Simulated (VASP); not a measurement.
Cu2RhO2: band structure with revPBE

Cu2RhO2, a slab with vacuum:

```xyz
5
Lattice="3.0750 0.0000 0.0000 -1.5375 2.6630 0.0000 0.0000 0.0000 20.7217" Properties=species:S:1:pos:R:3 pbc="T T T"
Cu    1.5515    0.8854    7.4804
Cu    0.0274    1.8152   13.2251
O     1.5191    0.9031    9.4755
O     0.0033    1.7526   11.3355
Rh   -0.0211   -0.0031   10.3048
```

The cell isn't the ideal one: the (0 0 1) slab of CuRhO2, cut from the database cell, not relaxed; atoms moved at random, drawn with an rms of 0.05 Å.

| Item | Value |
| --- | --- |
| Program | VASP 6.6.1 |
| Task | band structure |
| Functional | revPBE |
| Potentials or basis | VASP PAW PBE potentials, release 64 (Cu, O, Rh_pv) |
| Cutoff | 520 eV |
| k mesh | 10 × 10 × 1 |
| Occupations | gaussian, width 0.1 eV |
| Spin | no spin polarisation |
| Dipole correction | yes |
| Further INCAR settings | ALGO = Normal; EDIFF = 1.00e-06; ISYM = 0 |

```
Band gap along the path : none (metal or under the smearing width)
```

Levels at the corners of the path, in eV from the Fermi level:
| point | band 22 | band 23 | band 24 | band 25 | band 26 | band 27 |
| --- | --- | --- | --- | --- | --- | --- |
| Γ | -1.56 | -1.38 | -1.38 | -0.73 | 0.03 | 2.75 |
| M | -1.32 | -1.01 | -0.74 | 1.40 | 2.01 | 2.15 |
| K | -1.43 | -0.69 | -0.37 | 1.46 | 1.81 | 4.22 |
| Γ | -1.56 | -1.38 | -1.38 | -0.73 | 0.03 | 2.75 |
| A | -1.56 | -1.38 | -1.38 | -0.73 | 0.03 | 2.75 |
| L | -1.32 | -1.01 | -0.74 | 1.40 | 2.01 | 2.15 |
| H | -1.43 | -0.69 | -0.37 | 1.46 | 1.81 | 4.22 |
| A | -1.56 | -1.38 | -1.38 | -0.73 | 0.03 | 2.75 |
| L | -1.32 | -1.01 | -0.74 | 1.40 | 2.01 | 2.15 |
| M | -1.32 | -1.01 | -0.74 | 1.40 | 2.01 | 2.15 |
| K | -1.43 | -0.69 | -0.37 | 1.46 | 1.81 | 4.23 |
| H | -1.43 | -0.69 | -0.37 | 1.46 | 1.81 | 4.22 |

It took 4.3 min on 1 thread of Intel(R) Xeon(R) 6975P-C (Granite Rapids), with other jobs on the host, peak memory 0.39 GiB.

Caveat: the log is that of the step along the path at fixed density, whose energy, stress, charges and moments have no meaning; an odd number of electrons without spin polarisation forces a metal; a magnetic or distorted state may lie lower; the run has no spin polarisation; semilocal functionals often make such compounds metallic where correlation or magnetic order opens a gap, which also shifts bond lengths.
